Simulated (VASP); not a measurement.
# A VASP study of SbAs (PBEsol): structure first, properties next, part 4 of 4

What structure does SbAs take at this level, and what are its properties? The start is a computed cell from the Materials Project.

VASP 6.6.1; PBEsol; plane waves and PAW (Sb, As).

So far. Step 6 (Bands along the symmetry lines (PBEsol)): There is no gap at this level; the bands overlap by 0.06 eV. Step 7 (Total and projected DOS (PBEsol)): The finer mesh and the other smearing move the Fermi level by -0.03 eV from the 7×7×7 run, a small shift, which tests the Fermi level alone. Of the states within 0.3 eV of the Fermi level, the largest shares in the PAW spheres are Sb p 18 %, As p 17 % and As s 6 %. The relaxed cell has a = 4.069, c = 10.474 Å (conventional setting).

### Step 9. Electric field gradients (PBEsol)

Field gradients probe how far the charge around each nucleus departs from cubic symmetry; LASPH keeps the non-spherical terms inside the spheres.

INCAR

```
SYSTEM = SbAs
PREC = Accurate
ENCUT = 400
EDIFF = 1E-07
NELM = 100
ISMEAR = 0
SIGMA = 0.05
LREAL = .FALSE.
ALGO = Normal
GGA = PS
NBANDS = 11
LORBIT = 11
LWAVE = .FALSE.
LCHARG = .FALSE.
KPAR = 2
LEFG = .TRUE.
LASPH = .TRUE.
```

POSCAR

```
SbAs
1.0
    2.0343856291      1.1745530906      3.4912334031
   -2.0343856291      1.1745530906      3.4912334031
    0.0000000000     -2.3491061811      3.4912334031
Sb As
1 1
Direct
    0.2338883674      0.2338883674      0.2338883674
    0.7661096326      0.7661096326      0.7661096326
```

KPOINTS

```
Automatic mesh
0
Gamma
7 7 7
0 0 0
```

Potentials, in the order of the species: Sb and As (PBE family, release 64).

Command:

```
mpirun -np 2 vasp_std
```

Output:

```text
[... set-up lines as in an earlier step ...]
 entering main loop
       N       E                     dE             d eps       ncg     rms          rms(c)
[... 1 cycle as in an earlier step ...]
DAV:   2    -0.811756852352E+01   -0.36874E+02   -0.35864E+02  1369   0.108E+02
DAV:   3    -0.977575869713E+01   -0.16582E+01   -0.16530E+01  1169   0.255E+01
DAV:   4    -0.978784645429E+01   -0.12088E-01   -0.12086E-01  1110   0.257E+00
DAV:   5    -0.978795395933E+01   -0.10751E-03   -0.10751E-03  1108   0.261E-01    0.312E+00
DAV:   6    -0.972549559669E+01    0.62458E-01   -0.21362E-01  1022   0.160E+00    0.189E+00
DAV:   7    -0.972012520324E+01    0.53704E-02   -0.28896E-02  1121   0.832E-01    0.658E-01
DAV:   8    -0.971880456108E+01    0.13206E-02   -0.33925E-03  1013   0.282E-01    0.816E-02
DAV:   9    -0.971878643329E+01    0.18128E-04   -0.49944E-04  1058   0.121E-01    0.453E-02
DAV:  10    -0.971878711473E+01   -0.68144E-06   -0.23945E-05  1124   0.317E-02    0.215E-02
DAV:  11    -0.971878616871E+01    0.94601E-06   -0.14690E-05  1049   0.156E-02    0.375E-03
DAV:  12    -0.971878604015E+01    0.12856E-06   -0.11308E-06  1052   0.643E-03    0.303E-03
DAV:  13    -0.971878607122E+01   -0.31067E-07   -0.48622E-08   550   0.133E-03
ion   1
     0.0000000     0.0000000     0.0000000     0.1142441    -0.0000000     0.0000000
     0.0000576     0.0000000     0.0000000     0.1142441    -0.0000000     0.0000000
     0.0000793     0.0000000     0.0000000     0.1142441    -0.0000000     0.0000000
     0.0001092     0.0000000     0.0000000     0.1142441    -0.0000000     0.0000000
     0.0001504     0.0000000     0.0000000     0.1142441    -0.0000000     0.0000000

     0.0000000     0.0000000     0.0000000    46.7845612    -0.0000000     0.0000000
     0.0000576     0.0000000     0.0000000    46.7748441    -0.0000000     0.0000000
     0.0000793     0.0000000     0.0000000    46.7697168    -0.0000000     0.0000000
     0.0001092     0.0000000     0.0000000    46.7615847    -0.0000000     0.0000000
     0.0001504     0.0000000     0.0000000    46.7487420    -0.0000000     0.0000000

ion   2
     0.0000000     0.0000000     0.0000000     0.2319849     0.0000000     0.0000000
     0.0000490     0.0000000     0.0000000     0.2319849     0.0000000     0.0000000
     0.0000675     0.0000000     0.0000000     0.2319849     0.0000000     0.0000000
     0.0000929     0.0000000     0.0000000     0.2319849     0.0000000     0.0000000
     0.0001280     0.0000000     0.0000000     0.2319849     0.0000000     0.0000000

     0.0000000    -0.0000000     0.0000000    13.6755912     0.0000000     0.0000000
     0.0000490    -0.0000000     0.0000000    13.6750734     0.0000000     0.0000000
     0.0000675    -0.0000000     0.0000000    13.6747831     0.0000000     0.0000000
     0.0000929    -0.0000000     0.0000000    13.6743127     0.0000000     0.0000000
     0.0001280    -0.0000000     0.0000000    13.6735542     0.0000000     0.0000000

   1 F= -.97187861E+01 E0= -.97187861E+01  d E =-.308620E-09
```

It took 10 s on 2 MPI ranks of AMD EPYC 7R43, shared host; peak memory 0.26 GiB.

OUTCAR, selected parts (step 9):

```text
   NELECT =      10.0000    total number of electrons

 E-fermi :   6.6030

 k-point     1 :       0.0000    0.0000    0.0000
  band No.  band energies     occupation
      1      -7.2119      2.00000
      2       1.5391      2.00000
      3       4.5866      2.00000
      4       4.7147      2.00000
      5       4.7147      2.00000
      6       9.1338      0.00000
      7       9.8367      0.00000
      8       9.8367      0.00000
      9      12.2650      0.00000
     10      12.2650      0.00000
    ...

  Total       -0.0043843     -0.0043843     -0.0066312      0.0000000     -0.0000000      0.0000000
  in kB       -0.1403367     -0.1403367     -0.2122602      0.0000000     -0.0000000      0.0000000
  external PRESSURE =      -0.1643112 kB  Pullay stress =       0.0000000 kB

 POSITION                                       TOTAL-FORCE (eV/Angst)
 -----------------------------------------------------------------------------------
      0.00000      0.00000      2.44968         0.000000      0.000000      0.000884
      0.00000      0.00000      8.02400         0.000000     -0.000000     -0.000884
 -----------------------------------------------------------------------------------
    total drift:                               -0.000000     -0.000000      0.000041

  FREE ENERGIE OF THE ION-ELECTRON SYSTEM (eV)
  ---------------------------------------------------
  free  energy   TOTEN  =        -9.7187860712 eV

  energy  without entropy=       -9.7187860709  energy(sigma->0) =       -9.71878607

 Electric field gradients after diagonalization (V/A^2)
 (convention: |V_zz| > |V_xx| > |V_yy|)
----------------------------------------------------------------------
 ion       V_xx      V_yy      V_zz     asymmetry (V_yy - V_xx)/ V_zz
----------------------------------------------------------------------
   1      29.534    29.534   -59.068       0.000
   2       8.644     8.644   -17.289       0.000
----------------------------------------------------------------------

[... 8 parts as in an earlier step ...]

[... 9 further parts left out ...]
```

Numbers from this step:

```
SCF cycles           : 13
bands                : 11
irreducible k-points : 44
free energy (TOTEN)  : -9.719 eV
Fermi energy         : 6.603 eV
pressure             : -0.01643 GPa
```

Electric field gradients, by row:

```csv
atom,Vxx (V/Å²),Vyy (V/Å²),Vzz (V/Å²),asymmetry
Sb1,29.53,29.53,-59.07,0
As2,8.644,8.644,-17.29,0
```

The largest gradient, -59.07 V/Å², sits on Sb1; times the quadrupole moment of a nucleus that has one, it gives the coupling that NMR and NQR see.

### Step 10. Optical spectrum (PBEsol), try 2

LOPTICS sums transitions from filled to empty bands. The mesh is finer than in the run before. NBANDS is raised for it.

INCAR

```
SYSTEM = SbAs
PREC = Accurate
ENCUT = 400
EDIFF = 1E-06
NELM = 100
ISMEAR = 0
SIGMA = 0.05
LREAL = .FALSE.
ALGO = Normal
GGA = PS
NBANDS = 21
LORBIT = 11
LWAVE = .FALSE.
LCHARG = .FALSE.
KPAR = 2
LOPTICS = .TRUE.
NEDOS = 1500
CSHIFT = 0.1
```

POSCAR is that of step 9.

KPOINTS

```
Automatic mesh
0
Gamma
10 10 10
0 0 0
```

Command:

```
mpirun -np 2 vasp_std
```

Output:

```text
[... set-up lines as in an earlier step ...]
 entering main loop
       N       E                     dE             d eps       ncg     rms          rms(c)
[... 11 cycles as in an earlier step ...]
   1 F= -.96951137E+01 E0= -.96949867E+01  d E =-.254044E-03
 optical routines
 imaginary and real dielectric function
 recalculating local potential from charge density
 direction            1
 direction            2
 direction            3
```

The job ended after 56 s (2 MPI ranks; peak memory 0.46 GiB; 1.8 min of CPU time).

Parts of OUTCAR (step 10):

```text
   NELECT =      10.0000    total number of electrons

 E-fermi :   6.6132

[... 21 parts as in an earlier step ...]

[... 2 further parts left out ...]
```

Numbers from this step:

| Property | Result |
| --- | --- |
| SCF cycles | 11 |
| bands | 21 |
| irreducible k-points | 116 |
| free energy (TOTEN) | -9.695 eV |
| Fermi energy | 6.613 eV |
| pressure | 0.02234 GPa |

The imaginary dielectric function has structure finer than the step of the table below, so its rows give means over 1 eV, whole bins alone (the curve runs from 0 to 25.0 eV). Peaks (eV: height): xx 0.5: 105, 1.1: 117; zz 0.2: 137, 1.4: 72.8, 1.8: 91.9.

The imaginary dielectric function by photon energy; means over each step:

```csv
photon energy (eV),xx,zz
1,85.6,45.9
2,36.3,54.8
3,11.5,16.4
4,5.25,5.80
5,5.44,5.33
6,5.40,4.81
7,3.31,3.92
8,2.72,3.26
9,1.58,1.74
10,1.17,1.29
11,0.770,0.900
12,0.565,0.643
13,0.524,0.576
14,0.401,0.453
15,0.305,0.342
16,0.247,0.250
17,0.204,0.202
18,0.150,0.148
19,0.0916,0.0914
20,0.0764,0.0896
21,0.0640,0.0620
22,0.0436,0.0475
23,0.0315,0.0297
24,0.0171,0.0163
```

Real dielectric function against photon energy:

```csv
photon energy (eV),xx,zz
0.0,107,177
0.5,105,39.6
1.0,67.9,59.8
1.5,-32.4,17.6
2.0,-27.1,-22.1
2.5,-18.5,-21.4
3.0,-11.7,-17.5
3.5,-10.2,-14.4
4.0,-6.27,-6.90
4.5,-3.54,-6.10
5.0,-1.45,-1.56
5.5,-1.94,-3.53
6.0,-5.69,-4.96
6.5,-3.48,-2.58
7.0,-1.98,-2.35
7.5,-2.87,-2.46
8.0,-3.00,-3.51
8.5,-2.85,-3.38
9.0,-2.19,-2.36
9.5,-1.94,-2.18
10.0,-1.71,-2.05
10.5,-1.62,-1.70
11.0,-1.17,-1.39
11.5,-1.17,-1.38
12.0,-0.977,-1.17
12.5,-0.647,-0.792
13.0,-0.686,-0.845
13.5,-0.534,-0.639
14.0,-0.408,-0.573
14.5,-0.416,-0.529
15.0,-0.244,-0.395
15.5,-0.233,-0.368
16.0,-0.131,-0.240
16.5,-0.0651,-0.173
17.0,-0.0100,-0.0816
17.5,0.0250,-0.0620
18.0,0.0713,0.0028
18.5,0.107,0.0412
19.0,0.178,0.120
19.5,0.226,0.176
20.0,0.278,0.214
20.5,0.310,0.238
21.0,0.323,0.282
21.5,0.367,0.320
22.0,0.393,0.348
22.5,0.425,0.377
23.0,0.451,0.404
23.5,0.472,0.434
24.0,0.497,0.459
24.5,0.524,0.488
```

### Step 11. Total energy, forces and stress (PBEsol), changed input

A single point gives energy, forces and stress at these settings. Some settings are moved from the usual, to see what they do.

INCAR

```
SYSTEM = SbAs
PREC = Accurate
ENCUT = 400
EDIFF = 1E-06
NELM = 100
ISMEAR = -5
SIGMA = 0.005
LREAL = On
ALGO = Normal
GGA = PS
NBANDS = 11
LORBIT = 11
LWAVE = .FALSE.
LCHARG = .FALSE.
KPAR = 2
ISIF = 2
```

POSCAR is that of step 10.

KPOINTS

```
Automatic mesh
0
Gamma
7 7 7
0 0 0
```

Command:

```
mpirun -np 2 vasp_std
```

Output:

```text
[banner, memory and clock lines left out]
running    2 mpi-ranks, on    1 nodes
 distrk:  each k-point on    1 cores,    2 groups
 distr:  one band on    1 cores,    1 groups

 POSCAR found type information on POSCAR SbAs
 POSCAR found :  2 types and       2 ions
|                                                                             |
|               ----> ADVICE to this user running VASP <----                  |
|                                                                             |
|     You have a (more or less) 'small supercell' and for smaller cells       |
|     it is recommended to use the reciprocal-space projection scheme!        |
|     The real-space optimization is not efficient for small cells and it     |
|     is also less accurate ...                                               |
|     Therefore, set LREAL=.FALSE. in the INCAR file.                         |
|                                                                             |

 [... a notice as in an earlier step ...]

 LDA part: xc-table for (Slater+PW92), standard interpolation
 POSCAR, INCAR and KPOINTS ok, starting setup
 FFT: planning ... GRIDC
 FFT: planning ... GRID_SOFT
 FFT: planning ... GRID
 WAVECAR not read
 entering main loop
       N       E                     dE             d eps       ncg     rms          rms(c)
DAV:   1     0.287372674959E+02    0.28737E+02   -0.33366E+03   968   0.593E+02
DAV:   2    -0.813532018021E+01   -0.36873E+02   -0.36156E+02  1369   0.108E+02
DAV:   3    -0.979222912299E+01   -0.16569E+01   -0.16517E+01  1169   0.255E+01
DAV:   4    -0.980428080162E+01   -0.12052E-01   -0.12050E-01  1110   0.257E+00
DAV:   5    -0.980438761176E+01   -0.10681E-03   -0.10681E-03  1116   0.260E-01    0.308E+00
DAV:   6    -0.974146919742E+01    0.62918E-01   -0.21261E-01  1022   0.160E+00    0.187E+00
DAV:   7    -0.973600862308E+01    0.54606E-02   -0.28977E-02  1121   0.835E-01    0.650E-01
DAV:   8    -0.973468298254E+01    0.13256E-02   -0.34010E-03  1013   0.282E-01    0.818E-02
DAV:   9    -0.973466483634E+01    0.18146E-04   -0.49768E-04  1064   0.120E-01    0.454E-02
DAV:  10    -0.973466541203E+01   -0.57569E-06   -0.24287E-05  1121   0.318E-02    0.213E-02
DAV:  11    -0.973466442496E+01    0.98707E-06   -0.14617E-05  1052   0.155E-02    0.366E-03
DAV:  12    -0.973466428826E+01    0.13670E-06   -0.10665E-06   538   0.640E-03
   1 F= -.97346643E+01 E0= -.97346643E+01  d E =0.000000E+00
```

It took 16 s on 2 MPI ranks; peak memory 0.23 GiB.

OUTCAR, selected parts (step 11):

```text
   NELECT =      10.0000    total number of electrons

 E-fermi :   6.4209

 k-point     1 :       0.0000    0.0000    0.0000
  band No.  band energies     occupation
      1      -7.2148      2.00000
      2       1.5355      2.00000
      3       4.5860      2.00000
      4       4.7139      2.00000
      5       4.7139      2.00000
      6       9.1309      0.00000
      7       9.8343      0.00000
      8       9.8343      0.00000
      9      12.2598      0.00000
     10      12.2598      0.00000
    ...

  Total        0.0689116      0.0689116      0.0465436      0.0000000      0.0000000      0.0000000
  in kB        2.2058026      2.2058026      1.4898228      0.0000000      0.0000000      0.0000000
  external PRESSURE =       1.9671427 kB  Pullay stress =       0.0000000 kB

 POSITION                                       TOTAL-FORCE (eV/Angst)
 -----------------------------------------------------------------------------------
      0.00000      0.00000      2.44968         0.000000     -0.000000     -0.033845
      0.00000      0.00000      8.02400         0.000000      0.000000      0.033845
 -----------------------------------------------------------------------------------
    total drift:                               -0.000000     -0.000000     -0.094724

  FREE ENERGIE OF THE ION-ELECTRON SYSTEM (eV)
  ---------------------------------------------------
  free  energy   TOTEN  =        -9.7346642883 eV

  energy  without entropy=       -9.7346642883  energy(sigma->0) =       -9.73466429

[... 8 parts as in an earlier step ...]

[... 9 further parts left out ...]
```

The run converged; its settings lie outside those of the reference runs, so its numbers are set aside.

Against the sound run on this cell (electric field gradients (PBEsol)) the energy at zero smearing moves by -7.9 meV an atom and the pressure by +0.21 GPa.

Settings moved from the usual: ISMEAR = -5, SIGMA = 0.005 and LREAL = On.

With tetrahedra SIGMA is not used.

### Step 12. What came out

```
relaxed volume                            : 25.03 Å³/atom
relaxed conventional cell a, b, c         : 4.069, 4.069, 10.474 Å; angles 90.0, 90.0, 120.0°
space group after relaxing, within 0.02 Å : R3m (No. 160)
band gap                                  : none; bands overlap by 0.06 eV
DOS at the Fermi level                    : 0.00218 states/eV/cell
largest field gradient Vzz                : -59.07 V/Å² on Sb1
```

**Reading.** With PBEsol, SbAs relaxes to 25.03 Å³/atom in space group R3m (held by the symmetry of the run) and has bands that overlap by only 0.06 eV (a semimetal, or a small gap that this level closes). Bands along the symmetry lines (PBEsol): Of the bands kept, 1 crosses the Fermi level on this path. Spin-orbit coupling is left out, and with elements this heavy it would split and shift bands near the Fermi level. No search among competing phases was made, and a listed structure need not be the one stable at ambient conditions. All values are for a static lattice at zero temperature.

[Lines on the potential files, build, host, timing and source positions are cut from VASP's logs without a mark.]

[Logs are printed without paths, hosts, clocks, repeated set-up lines and the standing remarks that a program may print on its own settings, such as how far it seeks lower states.]

[Hosts, paths, dates, database ids (printed as entryN), source tags and the programs' standing remarks are cut or masked in the printed files.]

[A measured line is paired with the nearest computed mode of its activity, which favours agreement.]

[In band tables of VASP the shares of atoms and orbitals are scaled to a sum of 1 inside the atoms' spheres.]
